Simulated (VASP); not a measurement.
# Pt3Rh (P1) in VASP: single point with PBEsol

Aim: the single point of Pt3Rh with PBEsol.

All numbers are computed with VASP 6.6.1; they aren't measurements. Logs are shortened: lines on timing, memory, paths and dates and some standing lists are left out, and cuts for length are marked.

## (1) The cell of the first run

The typed cell holds 4 atoms: a = 4.805 Å, b = 4.805 Å, c = 4.805 Å, α = 131.95°, β = 131.95°, γ = 70.30°.

## (2) Single point, PBEsol (atoms moved at random)

File INCAR:

```
SYSTEM = Pt3Rh
PREC = Accurate
ENCUT = 520
EDIFF = 1E-7
ISMEAR = -1
SIGMA = 0.05
LREAL = .FALSE.
LASPH = .TRUE.
NELM = 60
ALGO = Fast
ISIF = 2
LWAVE = .FALSE.
LCHARG = .FALSE.
GGA = PS
NBANDS = 30
```

File KPOINTS:

```
regular mesh
0
G
  10 10 10
  0 0 0
```

File POSCAR:

```
Pt3Rh
1.0
   -1.9559950100      1.9559950100      3.9284657500
    1.9559950100     -1.9559950100      3.9284657500
    1.9559950100      1.9559950100     -3.9284657500
Pt Rh
3 1
Direct
    0.5077130000      0.5086200000      0.0073490000
    0.2467900000      0.7463140000      0.4878020000
    0.7437030000      0.2582500000      0.5084190000
   -0.0082120000      0.0037470000     -0.0021440000
```

Potentials or basis: VASP PAW PBE potentials, release 64 (Pt, Rh_pv).

The run is started by

```
$ cat potpaw_PBE.64/Pt/POTCAR potpaw_PBE.64/Rh_pv/POTCAR > POTCAR
$ mpirun -np 1 vasp_std > vasp.out
```

OUTCAR:

```text
SYSTEM = Pt3Rh
   PREC = Accurate
   ENCUT = 520
   EDIFF = 1E-7
   ISMEAR = -1
   LREAL = .FALSE.
   LASPH = .TRUE.
   NELM = 60
   ISIF = 2
   GGA = PS

 ion  position               nearest neighbor table
   1  0.508  0.509  0.007-   3 2.71   4 2.74   2 2.74   4 2.74   3 2.75   2 2.75   2 2.79   4 2.79
                             4 2.80   3 2.80   2 2.81   3 2.83
   2  0.247  0.746  0.488-   3 2.71   3 2.73   1 2.74   4 2.75   1 2.75   4 2.75   4 2.76   1 2.79
                             3 2.81   1 2.81   3 2.82   4 2.82
   3  0.744  0.258  0.508-   1 2.71   2 2.71   2 2.73   4 2.75   1 2.75   4 2.77   4 2.77   1 2.80
                             4 2.80   2 2.81   2 2.82   1 2.83
   4  0.992  0.004  0.998-   1 2.74   1 2.74   2 2.75   3 2.75   2 2.75   2 2.76   3 2.77   3 2.77
                             1 2.79   1 2.80   3 2.80   2 2.82

  LATTYP: Found a body centered tetragonal cell.
 ALAT       =     3.9119900200
 C/A-ratio  =     2.0084231963

  Lattice vectors:

 A1 = (  -1.9559950100,   1.9559950100,   3.9284657500)
 A2 = (   1.9559950100,  -1.9559950100,   3.9284657500)
 A3 = (   1.9559950100,   1.9559950100,  -3.9284657500)

Analysis of symmetry for initial positions (statically):
=====================================================================
 Subroutine PRICEL returns:
 Original cell was already a primitive cell.

 Routine SETGRP: Setting up the symmetry group for a
 body centered tetragonal supercell.

 Subroutine GETGRP returns: Found  1 space group operations
 (whereof  1 operations were pure point group operations)
 out of a pool of 16 trial point group operations.

The static configuration has the point symmetry C_1 .

Analysis of symmetry for dynamics (positions and initial velocities):
=====================================================================
 Subroutine PRICEL returns:
 Original cell was already a primitive cell.

 Routine SETGRP: Setting up the symmetry group for a
 body centered tetragonal supercell.

 Subroutine GETGRP returns: Found  1 space group operations
 (whereof  1 operations were pure point group operations)
 out of a pool of 16 trial point group operations.

The dynamic configuration has the point symmetry C_1 .

 Subroutine INISYM returns: Found  1 space group operations
 (whereof  1 operations are pure point group operations),
 and found     1 'primitive' translations

----------------------------------------------------------------------------------------

                                     Primitive cell

  volume of cell :      60.1199

  direct lattice vectors                    reciprocal lattice vectors
    -1.955995010  1.955995010  3.928465750     0.000000000  0.255624374  0.127276151
     1.955995010 -1.955995010  3.928465750     0.255624374  0.000000000  0.127276151
     1.955995010  1.955995010 -3.928465750     0.255624374  0.255624374  0.000000000

  length of vectors
     4.804651507  4.804651507  4.804651507     0.285557418  0.285557418  0.361507457

  position of ions in fractional coordinates (direct lattice)
     0.507713000  0.508620000  0.007349000
     0.246790000  0.746314000  0.487802000
     0.743703000  0.258250000  0.508419000
     0.991788000  0.003747000  0.997856000

  ion indices of the primitive-cell ions
   primitive index   ion index
                 1           1
                 2           2
                 3           3
                 4           4

----------------------------------------------------------------------------------------

 KPOINTS: regular mesh

Automatic generation of k-mesh.
 Grid dimensions read from file:
 generate k-points for:   10   10   10

 Generating k-lattice:

  Cartesian coordinates                     Fractional coordinates (reciprocal lattice)
     0.000000000  0.025562437  0.012727615     0.100000000  0.000000000  0.000000000
     0.025562437  0.000000000  0.012727615     0.000000000  0.100000000  0.000000000
     0.025562437  0.025562437  0.000000000     0.000000000  0.000000000  0.100000000

  Length of vectors
     0.028555742  0.028555742  0.036150746

  Shift w.r.t. Gamma in fractional coordinates (k-lattice)
     0.000000000  0.000000000  0.000000000

 Subroutine IBZKPT returns following result:
 ===========================================

 Found    504 irreducible k-points:

 Following reciprocal coordinates:
            Coordinates               Weight
  0.000000  0.000000  0.000000      1.000000
  0.100000  0.000000  0.000000      2.000000
  0.000000  0.100000  0.000000      2.000000
  0.000000  0.100000 -0.100000      2.000000
  0.100000  0.000000 -0.100000      2.000000
  0.200000  0.000000  0.000000      2.000000
[... 16 lines left out ...]
  0.000000  0.200000 -0.100000      2.000000
  0.100000  0.100000 -0.200000      2.000000
 [... further k-points ...]
   k-points           NKPTS =    504   k-points in BZ     NKDIM =    504   number of bands    NBANDS=     30
   number of dos      NEDOS =    301   number of ions     NIONS =      4
   total plane-waves  NPLWV =  46656
   dimension x,y,z NGX =    36 NGY =   36 NGZ =   36
   dimension x,y,z NGXF=    72 NGYF=   72 NGZF=   72
   ions per type =               3   1
   NGX,Y,Z   is equivalent  to a cutoff of  12.46, 12.46, 12.46 a.u.
   NGXF,Y,Z  is equivalent  to a cutoff of  24.91, 24.91, 24.91 a.u.
 SYSTEM =  Pt3Rh
   PREC   = accura    normal or accurate (medium, high low for compatibility)
   ISTART =      0    job   : 0-new  1-cont  2-samecut
   ICHARG =      2    charge: 1-file 2-atom 10-const
   ISPIN  =      1    spin polarized calculation?
   LNONCOLLINEAR =      F non collinear calculations
   LSORBIT =      F    spin-orbit coupling
   LASPH  =      T    aspherical Exc in radial PAW
   ENCUT  =  520.0 eV  38.22 Ry    6.18 a.u.   8.93  8.93  8.93*2*pi/ulx,y,z
   NELM   =     60;   NELMIN=  2; NELMDL= -5     # of ELM steps
   EDIFF  = 0.1E-06   stopping-criterion for ELM
   LREAL  =      F    real-space projection
   EDIFFG = 0.1E-05   stopping-criterion for IOM
   NSW    =      0    number of steps for IOM
   IBRION =     -1    ionic relax: 0-MD 1-quasi-New 2-CG
   NFREE  =      0    steps in history (QN), initial steepest desc. (CG)
   ISIF   =      2    stress and relaxation
   ISYM   =      2    0-nonsym 1-usesym 2-fastsym
   POTIM  = 0.5000    time-step for ionic-motion
   TEBEG  =    0.0;   TEEND  =   0.0 temperature during run
   PSTRESS=    0.0 pullay stress
   NELECT =      45.0000    total number of electrons
   NUPDOWN=      -1.0000    fix difference up-down
   EMIN   =  10.00;   EMAX   =-10.00  energy-range for DOS
   EFERMI =   0.00;   METHOD = LEGACY
   ISMEAR =    -1;   SIGMA  =   0.05  broadening in eV -4-tet -1-fermi 0-gaus
   EFERMI_NEDOS =   21; number of points for ismear=-14 and -15
   IALGO  =     68    algorithm
   IMIX   =      4    mixing-type and parameters
     AMIX     =   0.40;   BMIX     =  1.00
     AMIX_MAG =   1.60;   BMIX_MAG =  1.00
  volume/ion in A,a.u.               =      15.03       101.43
  Fermi-wavevector in a.u.,A,eV,Ry     =   1.486413  2.808913 30.061037  2.209424
  Thomas-Fermi vector in A             =   2.599703
   LORBIT       =      0    0 simple, 1 ext, 2 COOP (PROOUT), +10 PAW based schemes
   GGA     = PS    functional components
   LHFCALC =     F    Hartree Fock is set to
   AEXX    =    0.0000 exact exchange contribution
   IVDW    =     0    specifies the selected vdW correction
   LEPSILON=     F    determine dielectric tensor
   LRPA    =     F    only Hartree local field effects (RPA)
 non-spin polarized calculation
 RMM-DIIS sequential band-by-band and
  energy-cutoff  :      520.00
  volume of cell :       60.12
 maximum number of plane-waves:      1639
   NGX = 17   NGY = 17   NGZ = 17

 number of electron      45.0000003 magnetization

 Free energy of the ion-electron system (eV)
  ---------------------------------------------------
  ext. energy  EPLUGINS =         0.00000000
  ---------------------------------------------------
  free energy    TOTEN  =       -29.03368676 eV

  energy without entropy =      -28.96706068  energy(sigma->0) =      -29.00037372

 E-fermi :  10.9468     XC(G=0): -13.6496

 val. band max:       10.9467979854   @ k =  -0.2000  -0.4000   0.1000
 cond. band min:      10.9468548432   @ k =  -0.2000  -0.3000   0.1000
 fundamental gap:      0.0000568578
 Fermi energy:        10.9468117946

 k-point     1 :       0.0000    0.0000    0.0000
  band No.  band energies     occupation
      1     -35.4782      2.00000
      2     -35.4707      2.00000
      3     -35.4209      2.00000
      4       1.2184      2.00000
      5       4.1493      2.00000
      6       4.5462      2.00000
[... 22 lines left out ...]
     29      19.0605      0.00000
     30      19.6165      0.00000

 k-point     2 :       0.1000    0.0000    0.0000
  band No.  band energies     occupation
      1     -35.4784      2.00000
      2     -35.4711      2.00000
      3     -35.4210      2.00000
      4       1.3823      2.00000
      5       4.2578      2.00000
      6       4.6394      2.00000
[... 22 lines left out ...]
     29      19.5889      0.00000
     30      20.1411      0.00000

 k-point     3 :       0.0000    0.1000    0.0000
  band No.  band energies     occupation
      1     -35.4784      2.00000
      2     -35.4708      2.00000
      3     -35.4213      2.00000
      4       1.3823      2.00000
      5       4.2586      2.00000
      6       4.6410      2.00000
[... 22 lines left out ...]
     29      19.5621      0.00000
     30      20.0923      0.00000

 k-point     4 :       0.0000    0.1000   -0.1000
  band No.  band energies     occupation
      1     -35.4785      2.00000
      2     -35.4711      2.00000
      3     -35.4210      2.00000
      4       1.3821      2.00000
      5       4.2576      2.00000
      6       4.6394      2.00000
[... 616 lines left out ...]
     29      18.5604      0.00000
     30      20.6352      0.00000

 k-point    23 :       0.0000    0.2000   -0.1000
  band No.  band energies     occupation
      1     -35.4789      2.00000
      2     -35.4710      2.00000
      3     -35.4214      2.00000
      4       1.6028      2.00000
      5       4.3778      2.00000
      6       4.7656      2.00000
[... 22 lines left out ...]
     29      18.5636      0.00000
     30      20.6312      0.00000

 k-point    24 :       0.1000    0.1000   -0.2000
  band No.  band energies     occupation
      1     -35.4785      2.00000
      2     -35.4713      2.00000
      3     -35.4215      2.00000
      4       1.6053      2.00000
      5       4.3780      2.00000
      6       4.7698      2.00000
[... 22 lines left out ...]
     29      18.5366      0.00000
     30      20.6505      0.00000

 [... further k-points ...]

------------------------ aborting loop because EDIFF is reached ----------------------------------------

  FORCE on cell =-STRESS in cart. coord.  units (eV):
  Direction    XX          YY          ZZ          XY          YZ          ZX
  --------------------------------------------------------------------------------------
  -------------------------------------------------------------------------------------
  Total       -2.4246909     -2.4725124     -2.6435365      0.0191002      0.0394912     -0.1215476
  in kB      -64.6172570    -65.8916842    -70.4494236      0.5090132      1.0524282     -3.2392061
  external PRESSURE =     -66.9861216 kB  Pullay stress =       0.0000000 kB

 VOLUME and BASIS-vectors are now :
 -----------------------------------------------------------------------------
  energy-cutoff  :      520.00
  volume of cell :       60.12
      direct lattice vectors                 reciprocal lattice vectors
    -1.955995010  1.955995010  3.928465750     0.000000000  0.255624374  0.127276151
     1.955995010 -1.955995010  3.928465750     0.255624374  0.000000000  0.127276151
     1.955995010  1.955995010 -3.928465750     0.255624374  0.255624374  0.000000000

 POSITION                                       TOTAL-FORCE (eV/Angst)
 -----------------------------------------------------------------------------------
      0.01615      0.01260      3.96376         0.003878     -0.332316     -0.385575
      1.93120     -0.02293      1.98506         0.610891      0.163391      0.030696
      0.04492      1.94401      1.93883        -0.569386     -0.047692      0.383632
      0.01920      3.88440     -0.00912        -0.045383      0.216617     -0.028753
 -----------------------------------------------------------------------------------
    total drift:                                0.000049     -0.000040      0.000090

  FREE ENERGIE OF THE ION-ELECTRON SYSTEM (eV)
  ---------------------------------------------------
  free  energy   TOTEN  =       -29.0336867592 eV

  energy  without entropy=      -28.9670606818  energy(sigma->0) =      -29.00037372
```

It took 19 min on 1 thread of Intel Xeon Platinum 8259CL at 2.50GHz (Skylake/Cascade Lake), shared host; peak memory 0.83 GiB.

Results:

```
Free energy            : -29.0337 eV
Pressure               : -6.7 GPa
Largest force          : 0.688 eV/Å
Band gap on the k mesh : zero (an odd number of electrons rules out a gap without spin polarisation)
```

Forces on the atoms (eV/Å):
```
Pt   0.004 -0.332 -0.386
Pt   0.611  0.163  0.031
Pt  -0.569 -0.048  0.384
Rh  -0.045  0.217 -0.029
```

Stress tensor (GPa, compression positive):
```
-6.46  0.05 -0.32
 0.05 -6.59  0.11
-0.32  0.11 -7.04
```

Levels at points of the mesh, in eV from the Fermi level:
```tsv
k point	band 21	band 22	band 23	band 24	band 25	band 26
(0.00, 0.00, 0.00)	0.45	0.55	0.56	0.68	1.97	7.20
(0.50, 0.00, 0.00)	-1.41	-0.43	-0.26	0.01	0.30	4.09
(0.00, 0.50, 0.00)	-1.33	-0.55	-0.15	0.03	0.29	4.31
(0.00, 0.50, 0.50)	-1.39	-0.44	-0.24	0.00	0.31	4.08
(0.50, 0.00, 0.50)	-1.34	-0.51	-0.20	0.09	0.24	4.14
(0.50, 0.50, 0.00)	-0.15	0.08	0.13	0.15	0.24	1.91
(0.00, 0.00, 0.50)	-0.16	0.07	0.12	0.15	0.23	1.91
(0.50, 0.50, 0.50)	0.19	0.47	0.54	0.55	0.68	2.05
```

Caveat: the cell differs from its parent crystal (atoms moved at random); the cell stands under tension; the PAW data sets were made with another functional, which shifts forces and pressure a little; spin-orbit coupling is left out, which moves the levels of the heavy elements.
